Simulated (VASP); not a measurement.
# Co2Si with LDA: from relaxation to properties, part 3 of 8

Aim: relax Co2Si, then compute properties on the relaxed cell. The start is a cell from a database of measured crystal structures.

VASP 6.6.1; LDA, spin-polarised from a ferromagnetic start; plane waves and PAW (Co, Si).

So far. Step 2 (Full relaxation (LDA)): It ends with a largest force of 0.009 eV/Å and a pressure of -0.03 GPa. The volume lies -8.4 % from that of the database's start, which holds the thermal and zero-point expansion of its experiment. LDA is known to overbind. Step 3 (Second relaxation): It ends with a largest force of 0.009 eV/Å and a pressure of 0.13 GPa.

**4. Density, ELF and potential (LDA)**

A single point on the relaxed cell gives a clean self-consistent state, with density, ELF and potential written out.

INCAR

```
SYSTEM = Co2Si
PREC = Accurate
ENCUT = 400
EDIFF = 1E-06
NELM = 100
ISMEAR = 1
SIGMA = 0.2
LREAL = .FALSE.
ALGO = Normal
GGA = CA
NBANDS = 72
ISPIN = 2
MAGMOM = 2 2 2 2 2 2 2 2 0 0 0 0
LASPH = .TRUE.
LMAXMIX = 4
LORBIT = 11
LWAVE = .FALSE.
LCHARG = .TRUE.
ISIF = 2
LELF = .TRUE.
LVHAR = .TRUE.
```

POSCAR

```
Co2Si
1.0
    4.7585978394      0.0000000000      0.0000000000
    0.0000000000      3.6340139510      0.0000000000
    0.0000000000      0.0000000000      6.9083654600
Co Si
8 4
Direct
    0.9612816497      0.7500000000      0.2190710225
    0.0387183503      0.2500000000      0.7809289775
    0.5387183503      0.2500000000      0.7190710225
    0.4612816497      0.7500000000      0.2809289775
    0.8269580259      0.7500000000      0.5652619719
    0.1730419741      0.2500000000      0.4347380281
    0.6730419741      0.2500000000      0.0652619719
    0.3269580259      0.7500000000      0.9347380281
    0.3003515370      0.7500000000      0.6051071755
    0.6996484630      0.2500000000      0.3948928245
    0.1996484630      0.2500000000      0.1051071755
    0.8003515370      0.7500000000      0.8948928245
```

KPOINTS

```
Automatic mesh
0
Gamma
6 7 4
0 0 0
```

The projector-augmented-wave data sets are Co and Si (LDA family, release 64).

Run with:

```console
$ mpirun -np 8 vasp_std
```

Log:

```text
[banner, memory and clock lines left out]
running    8 mpi-ranks, on    1 nodes
 distrk:  each k-point on    8 cores,    1 groups
 distr:  one band on    1 cores,    8 groups

 POSCAR found type information on POSCAR CoSi
 POSCAR found :  2 types and      12 ions
 [... a notice as in an earlier step ...]

 LDA part: xc-table for (Slater(with rela. corr.)+CA(PZ))
 , standard interpolation
 POSCAR, INCAR and KPOINTS ok, starting setup
 FFT: planning ... GRIDC
 FFT: planning ... GRID_SOFT
 FFT: planning ... GRID
 WAVECAR not read
 entering main loop
       N       E                     dE             d eps       ncg     rms          rms(c)
DAV:   1     0.629718462598E+03    0.62972E+03   -0.29169E+04 13824   0.128E+03
DAV:   2    -0.348319542720E+02   -0.66455E+03   -0.61368E+03 13824   0.317E+02
DAV:   3    -0.103584296072E+03   -0.68752E+02   -0.60270E+02 14752   0.122E+02
DAV:   4    -0.106233843950E+03   -0.26495E+01   -0.26211E+01 16112   0.259E+01
DAV:   5    -0.106316077569E+03   -0.82234E-01   -0.82196E-01 18296   0.373E+00    0.415E+01
DAV:   6    -0.107044973686E+03   -0.72890E+00   -0.91193E+01 16720   0.107E+02    0.301E+01
DAV:   7    -0.991305417329E+02    0.79144E+01   -0.47852E+01 16184   0.970E+01    0.252E+01
DAV:   8    -0.987688333249E+02    0.36171E+00   -0.20210E+01 17048   0.780E+01    0.200E+01
DAV:   9    -0.962115609759E+02    0.25573E+01   -0.43598E+00 17624   0.346E+01    0.485E+00
DAV:  10    -0.961507667593E+02    0.60794E-01   -0.81520E-01 16736   0.658E+00    0.243E+00
DAV:  11    -0.961314530520E+02    0.19314E-01   -0.95247E-02 17640   0.275E+00    0.113E+00
DAV:  12    -0.961299677774E+02    0.14853E-02   -0.13524E-02 16328   0.822E-01    0.372E-01
DAV:  13    -0.961302100965E+02   -0.24232E-03   -0.15349E-03 18544   0.250E-01    0.282E-01
DAV:  14    -0.961304211773E+02   -0.21108E-03   -0.32929E-04 20632   0.140E-01    0.174E-01
DAV:  15    -0.961307373128E+02   -0.31614E-03   -0.49103E-04 19168   0.197E-01    0.137E-01
DAV:  16    -0.961308839051E+02   -0.14659E-03   -0.19957E-04 18656   0.102E-01    0.936E-02
DAV:  17    -0.961310063458E+02   -0.12244E-03   -0.97728E-05 21616   0.827E-02    0.810E-02
DAV:  18    -0.961311268261E+02   -0.12048E-03   -0.16197E-04 18144   0.124E-01    0.608E-02
DAV:  19    -0.961312555518E+02   -0.12873E-03   -0.40847E-04 17568   0.194E-01    0.383E-02
DAV:  20    -0.961313252437E+02   -0.69692E-04   -0.32664E-04 19568   0.144E-01    0.275E-02
DAV:  21    -0.961313696574E+02   -0.44414E-04   -0.27032E-04 17080   0.154E-01    0.173E-02
DAV:  22    -0.961313934675E+02   -0.23810E-04   -0.23868E-04 19528   0.125E-01    0.130E-02
DAV:  23    -0.961314040599E+02   -0.10592E-04   -0.10166E-04 20152   0.769E-02    0.924E-03
DAV:  24    -0.961314074689E+02   -0.34090E-05   -0.29175E-05 18064   0.433E-02    0.504E-03
DAV:  25    -0.961314085326E+02   -0.10637E-05   -0.10110E-05 16216   0.218E-02    0.249E-03
DAV:  26    -0.961314086709E+02   -0.13833E-06   -0.18556E-06  8000   0.106E-02
   1 F= -.96131409E+02 E0= -.96126023E+02  d E =-.161578E-01  mag=    -0.0044
```

The job ended after 1.7 min (8 MPI ranks of AMD EPYC 9R45, shared host; peak memory 1.3 GiB).

From OUTCAR (step 4):

```text
  LATTYP: Found a simple orthorhombic cell.
 ALAT       =     3.6340139510
 B/A-ratio  =     1.3094605314
 C/A-ratio  =     1.9010288769

 Found     48 irreducible k-points:

   NELECT =      88.0000    total number of electrons

 E-fermi :  12.4490

 spin component 1
 k-point     1 :       0.0000    0.0000    0.0000
  band No.  band energies     occupation
    ...
     40      12.0435      1.00731
     41      12.0820      1.01312
     42      12.0999      1.01662
     43      12.2587      1.01929
     44      12.3959      0.71597
     45      12.5034      0.27901
     46      12.5254      0.20135
     47      12.9577     -0.00095
     48      13.4964     -0.00000
     49      14.2567     -0.00000
    ...

 k-point     2 :       0.1667    0.0000    0.0000
  band No.  band energies     occupation
    ...
     40      11.9115      1.00048
     41      11.9885      1.00267
     42      12.2110      1.03526
     43      12.2443      1.02737
     44      12.3311      0.91521
     45      12.5201      0.21897
     46      12.7461     -0.02830
     47      12.9363     -0.00153
     48      13.8897     -0.00000
     49      14.8497     -0.00000
    ...

 k-point     3 :       0.3333    0.0000    0.0000
  band No.  band energies     occupation
    ...
     40      11.9741      1.00199
     41      12.0220      1.00504
     42      12.0882      1.01429
     43      12.2905      0.98810
     44      12.4411      0.53335
     45      12.4621      0.44445
     46      12.5159      0.23377
     47      13.7532     -0.00000
     48      14.9629     -0.00000
     49      15.6376     -0.00000
    ...

 k-point     4 :       0.5000    0.0000    0.0000
  band No.  band energies     occupation
    ...
     40      11.9896      1.00273
     41      12.2092      1.03535
     42      12.2092      1.03535
     43      12.2196      1.03442
     44      12.2196      1.03442
     45      12.5088      0.25919
     46      12.5088      0.25919
     47      14.8256     -0.00000
     48      14.8256     -0.00000
     49      15.5443     -0.00000
    ...

  Total        0.2323676      0.2584324      0.2449975     -0.0000000      0.0000000      0.0000000
  in kB        3.1163434      3.4659054      3.2857254     -0.0000000      0.0000000      0.0000000
  external PRESSURE =       3.2893247 kB  Pullay stress =       0.0000000 kB

  energy-cutoff  :      400.00
  volume of cell :      119.47
      direct lattice vectors                 reciprocal lattice vectors
     4.758597839  0.000000000  0.000000000     0.210145937  0.000000000  0.000000000
     0.000000000  3.634013951  0.000000000     0.000000000  0.275177810  0.000000000
     0.000000000  0.000000000  6.908365460     0.000000000  0.000000000  0.144752041

 POSITION                                       TOTAL-FORCE (eV/Angst)
 -----------------------------------------------------------------------------------
      4.57435      2.72551      1.51342        -0.001817      0.000000      0.003853
      0.18425      0.90850      5.39494         0.001817     -0.000000     -0.003853
      2.56354      0.90850      4.96761         0.001817      0.000000      0.003853
      2.19505      2.72551      1.94076        -0.001817      0.000000     -0.003853
      3.93516      2.72551      3.90504         0.002143      0.000000     -0.000519
      0.82344      0.90850      3.00333        -0.002143     -0.000000      0.000519
      3.20274      0.90850      0.45085        -0.002143      0.000000     -0.000519
      1.55586      2.72551      6.45751         0.002143      0.000000      0.000519
      1.42925      2.72551      4.18030         0.008488      0.000000     -0.001435
      3.32935      0.90850      2.72806        -0.008488      0.000000      0.001435
      0.95005      0.90850      0.72612        -0.008488      0.000000     -0.001435
      3.80855      2.72551      6.18225         0.008488     -0.000000      0.001435
 -----------------------------------------------------------------------------------
    total drift:                                0.000000      0.000000      0.000000

  FREE ENERGIE OF THE ION-ELECTRON SYSTEM (eV)
  ---------------------------------------------------
  free  energy   TOTEN  =       -96.1314086709 eV

  energy  without entropy=      -96.1152508984  energy(sigma->0) =      -96.12602275

 total charge
# of ion       s       p       d       tot
------------------------------------------
    1        0.471   0.626   7.521   8.619
    2        0.471   0.626   7.521   8.619
    3        0.471   0.626   7.521   8.619
    4        0.471   0.626   7.521   8.619
    5        0.489   0.652   7.575   8.716
    6        0.489   0.652   7.575   8.716
    7        0.489   0.652   7.575   8.716
    8        0.489   0.652   7.575   8.716
    9        0.740   0.951   0.000   1.692
   10        0.740   0.951   0.000   1.692
   11        0.740   0.951   0.000   1.692
   12        0.740   0.951   0.000   1.692
--------------------------------------------------
tot          6.800   8.919  60.385  76.105

 magnetization (x)
# of ion       s       p       d       tot
------------------------------------------
    1        0.000   0.000  -0.001  -0.001
    2        0.000   0.000  -0.001  -0.001
    3        0.000   0.000  -0.001  -0.001
    4        0.000   0.000  -0.001  -0.001
    5        0.000   0.000  -0.001  -0.001
    6        0.000   0.000  -0.001  -0.001
    7        0.000   0.000  -0.001  -0.001
    8        0.000   0.000  -0.001  -0.001
    9        0.000   0.000   0.000   0.000
   10        0.000   0.000   0.000   0.000
   11        0.000   0.000   0.000   0.000
   12        0.000   0.000   0.000   0.000
--------------------------------------------------
tot          0.000   0.000  -0.007  -0.006

[... 6 parts as in an earlier step ...]

[... 10 further parts left out ...]
```

With spin, VASP writes an ELF for each channel.

This step gave:

| Item | Value |
| --- | --- |
| SCF cycles | 26 |
| free energy (TOTEN) | -96.1314 eV |
| energy at zero smearing | -96.1260 eV |
| pressure | 0.3289 GPa |
| moment of the cell, from the last line of the log | 0 μB |

Valence electrons inside each PAW sphere by angular momentum. Sphere charges, by row:

```
atom  s (e)  p (e)  d (e)  tot (e)
 Co1  0.471  0.626  7.521    8.619
 Co2  0.471  0.626  7.521    8.619
 Co3  0.471  0.626  7.521    8.619
 Co4  0.471  0.626  7.521    8.619
 Co5  0.489  0.652  7.575    8.716
 Co6  0.489  0.652  7.575    8.716
 Co7  0.489  0.652  7.575    8.716
 Co8  0.489  0.652  7.575    8.716
 Si9   0.74  0.951      0    1.692
Si10   0.74  0.951      0    1.692
Si11   0.74  0.951      0    1.692
Si12   0.74  0.951      0    1.692
```

Electrostatic potential energy in the ac plane at fractional y = 0.250, with atoms of Co and Si within 0.2 Å of it. With pseudopotentials it is smooth inside the atoms' cores, unlike the true potential.

Ten even steps from '_' (-100 eV) to '@' (1 eV), each cell a mean:
```
@@@@@@@@@@@@@@@@%%##%%@@@@@@
%%@@@@@@@@@@@@@@@@@@@@@@@@@@
++**%%@@@@@@@@@@@@@@@@@@@@##
__..++@@@@@@%%**##%%@@@@%%==
__..++@@@@%%++..::**@@@@%%==
==++##@@@@%%--____++@@@@@@##
%%%%@@@@@@%%**::--##@@@@@@@@
@@@@@@@@@@@@%%##%%@@@@@@@@@@
@@@@%%@@@@@@@@@@@@@@@@@@@@@@
@@**==++%%@@@@@@%%%%##%%@@@@
%%--__..**@@@@@@**----**%%@@
%%--__..**@@@@%%==____--%%@@
@@**==++%%@@@@%%==..__==%%@@
@@@@%%%%@@@@@@@@##++++##@@@@
@@@@@@@@@@@@@@@@@@%%%%@@@@@@
@@%%####%%@@@@@@@@@@@@@@@@@@
%%++::..++%%@@@@%%**##@@@@@@
%%==____--##@@%%==..::##@@@@
%%++....==%%@@##--__..**@@@@
@@%%****%%@@@@%%++::--##@@@@
```
Columns run along a (4.8 Å; values clipped at the 3rd and 97th percentile), rows up along c (6.9 Å). Atoms in or near the plane, at fractional coordinates: Co at (0.04, 0.78), Co at (0.54, 0.72), Co at (0.17, 0.43), Co at (0.67, 0.07), Si at (0.70, 0.39), Si at (0.20, 0.11).

ELF of up spins in the ac plane at fractional y = 0.250, with atoms of Co and Si within 0.2 Å of it. It is the smooth field of the valence electrons, not physical close to the nuclei.

Values, 20 rows by 14 columns, each cell a mean:
```
0.37 0.49 0.58 0.57 0.49 0.39 0.29 0.22 0.20 0.15 0.15 0.22 0.28 0.31
0.23 0.31 0.36 0.37 0.34 0.27 0.24 0.24 0.25 0.25 0.25 0.30 0.29 0.23
0.07 0.12 0.21 0.24 0.27 0.23 0.19 0.21 0.23 0.25 0.31 0.30 0.21 0.12
0.00 0.01 0.09 0.22 0.27 0.24 0.18 0.11 0.12 0.18 0.27 0.27 0.17 0.04
0.00 0.00 0.07 0.25 0.31 0.23 0.06 0.00 0.01 0.09 0.26 0.30 0.20 0.04
0.05 0.06 0.14 0.26 0.29 0.18 0.03 0.00 0.00 0.07 0.23 0.29 0.24 0.13
0.18 0.19 0.22 0.29 0.28 0.18 0.07 0.02 0.05 0.14 0.22 0.26 0.22 0.19
0.23 0.25 0.27 0.29 0.32 0.26 0.18 0.16 0.23 0.28 0.28 0.29 0.24 0.21
0.23 0.23 0.20 0.19 0.25 0.30 0.28 0.31 0.41 0.50 0.51 0.43 0.34 0.27
0.21 0.12 0.06 0.07 0.17 0.24 0.33 0.46 0.57 0.60 0.56 0.54 0.48 0.33
0.22 0.04 0.00 0.01 0.11 0.23 0.35 0.52 0.48 0.35 0.33 0.49 0.58 0.42
0.25 0.04 0.00 0.01 0.11 0.25 0.40 0.53 0.33 0.11 0.10 0.37 0.61 0.48
0.25 0.11 0.06 0.10 0.19 0.26 0.40 0.53 0.39 0.19 0.14 0.34 0.55 0.45
0.27 0.25 0.29 0.31 0.28 0.28 0.35 0.50 0.55 0.51 0.45 0.47 0.47 0.38
0.36 0.46 0.53 0.53 0.44 0.34 0.31 0.42 0.55 0.62 0.60 0.50 0.38 0.31
0.47 0.59 0.62 0.58 0.51 0.43 0.34 0.30 0.33 0.39 0.40 0.34 0.30 0.32
0.53 0.46 0.30 0.23 0.38 0.52 0.43 0.25 0.16 0.14 0.18 0.23 0.26 0.39
0.53 0.33 0.11 0.09 0.34 0.59 0.48 0.25 0.06 0.01 0.03 0.14 0.25 0.41
0.53 0.40 0.21 0.20 0.44 0.60 0.46 0.23 0.03 0.00 0.00 0.10 0.23 0.37
0.50 0.56 0.53 0.49 0.54 0.54 0.36 0.21 0.07 0.01 0.02 0.13 0.22 0.33
```
Columns run along a (4.8 Å), rows up along c (6.9 Å). Atoms in or near the plane, at fractional coordinates: Co at (0.04, 0.78), Co at (0.54, 0.72), Co at (0.17, 0.43), Co at (0.67, 0.07), Si at (0.70, 0.39), Si at (0.20, 0.11).

Valence density in the ac plane at fractional y = 0.250, with atoms of Co and Si within 0.2 Å of it. It is the smooth field of the valence electrons, not physical close to the nuclei.

Values in e/Å³, 20 rows by 14 columns, each cell a mean:
```
0.3 0.4 0.4 0.4 0.3 0.3 0.3 0.4 0.8 1.3 1.1 0.5 0.3 0.3
0.7 0.7 0.5 0.3 0.3 0.2 0.2 0.3 0.4 0.4 0.4 0.3 0.3 0.5
2.9 2.6 1.1 0.4 0.3 0.3 0.3 0.5 0.5 0.4 0.3 0.3 0.5 1.4
7.1 6.1 2.5 0.5 0.3 0.4 1.0 2.0 1.7 0.7 0.4 0.4 0.9 3.4
7.7 6.6 2.7 0.6 0.4 0.9 3.2 6.4 5.4 2.2 0.5 0.4 1.0 3.8
3.8 3.1 1.3 0.4 0.4 1.0 3.9 8.0 6.9 2.9 0.6 0.4 0.6 1.9
0.9 0.8 0.5 0.3 0.3 0.7 2.3 4.8 4.2 1.8 0.4 0.3 0.3 0.5
0.3 0.3 0.3 0.3 0.3 0.4 0.7 1.3 1.2 0.6 0.3 0.2 0.2 0.2
0.3 0.5 0.7 0.6 0.4 0.3 0.3 0.4 0.4 0.4 0.4 0.3 0.2 0.2
0.6 2.0 3.4 2.7 1.0 0.4 0.3 0.3 0.4 0.4 0.4 0.4 0.3 0.3
1.2 4.3 7.3 5.9 2.1 0.5 0.3 0.3 0.4 0.3 0.3 0.4 0.4 0.5
1.3 4.5 7.7 6.2 2.3 0.6 0.3 0.4 0.3 0.0 0.0 0.3 0.5 0.5
0.7 1.9 3.3 2.7 1.0 0.4 0.3 0.4 0.3 0.1 0.1 0.3 0.4 0.4
0.4 0.6 0.9 0.8 0.4 0.3 0.3 0.3 0.4 0.4 0.4 0.4 0.3 0.3
0.3 0.4 0.5 0.5 0.4 0.3 0.2 0.3 0.4 0.5 0.5 0.4 0.3 0.3
0.3 0.4 0.5 0.4 0.4 0.3 0.3 0.3 0.4 0.5 0.5 0.4 0.3 0.3
0.4 0.4 0.2 0.2 0.3 0.4 0.4 0.5 1.1 2.0 1.7 0.7 0.3 0.3
0.4 0.3 0.0 0.0 0.3 0.4 0.5 1.1 3.5 5.9 4.9 1.8 0.5 0.3
0.4 0.3 0.2 0.1 0.4 0.5 0.5 1.4 4.8 8.1 6.6 2.4 0.6 0.3
0.3 0.4 0.4 0.4 0.4 0.4 0.4 0.9 3.1 5.3 4.2 1.5 0.4 0.3
```
Columns run along a (4.8 Å), rows up along c (6.9 Å). Atoms in or near the plane, at fractional coordinates: Co at (0.04, 0.78), Co at (0.54, 0.72), Co at (0.17, 0.43), Co at (0.67, 0.07), Si at (0.70, 0.39), Si at (0.20, 0.11).

In this run the pressure is 0.33 GPa, with stress components up to 0.35 GPa and forces up to 0.009 eV/Å, so either the cell is not fully relaxed at these settings or the loop stopped before the stress settled.

(Part 3 of 8 ends here.)

[Lines on the potential files, build, host, timing and source positions are cut from VASP's logs without a mark.]

[Logs are printed without paths, hosts, clocks, repeated set-up lines and the standing remarks that a program may print on its own settings, such as how far it seeks lower states.]

[Hosts, paths, dates, database ids (printed as entryN), source tags and the programs' standing remarks are cut or masked in the printed files.]

[A measured line is paired with the nearest computed mode of its activity, which favours agreement.]

[In band tables of VASP the shares of atoms and orbitals are scaled to a sum of 1 inside the atoms' spheres.]
